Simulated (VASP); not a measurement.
Runs of VASP 6.6.1 on Rh. All rows change the cell; the cell of one of them follows. It takes space group Fm-3m (No. 225, cubic). The conventional cell has a = 3.854 Å, b = 3.854 Å, c = 3.854 Å, α = 90.00°, β = 90.00°, γ = 90.00°. Around Rh (site symmetry m-3m) lie 12 Rh at 2.73 Å. 

```tsv
cell	gap on the mesh (eV)	pressure (GPa)
a relaxed cell with its volume scaled by 1.06	none	(a)
a relaxed cell with its volume scaled by 0.91	none	35.5
a relaxed cell with its volume scaled by 0.94	none	21.5
a relaxed cell with its volume scaled by 0.97	none	9.8
a relaxed cell with its volume scaled by 1.09	none	-20.4
```

Alike in all rows: task single point; level PBEsol; potentials or basis VASP PAW PBE potentials, release 64 (Rh_pv); no spin polarisation; k mesh 18 × 18 × 18; cutoff (eV) 520; smearing gaussian 0.1 eV.

Q: Fill in the values left out.

A: (a) -14.8.

Caveats: the PAW data sets were made with another functional, which shifts forces and pressure a little (some runs); so large a pressure means that the cell lies far from this level's equilibrium, or that cutoff or potentials fall short (some runs); the potentials were made for another functional, which shifts forces and pressure (some runs); the pressure on the cell as given is tens of GPa (some runs).

A k mesh can miss the band edges, and the runs leave out spin-orbit coupling on Rh.

A gap of «none» marks a metal or a gap under the smearing width.

Cost: 4 timed runs behind this (PBEsol single point) took 16 to 17 s of wall time each, on one MPI rank of Intel Xeon Platinum 8488C (Sapphire Rapids). Launch command: `mpirun -np 1 vasp_std > vasp.out`. The hosts were shared, so the times are rough.
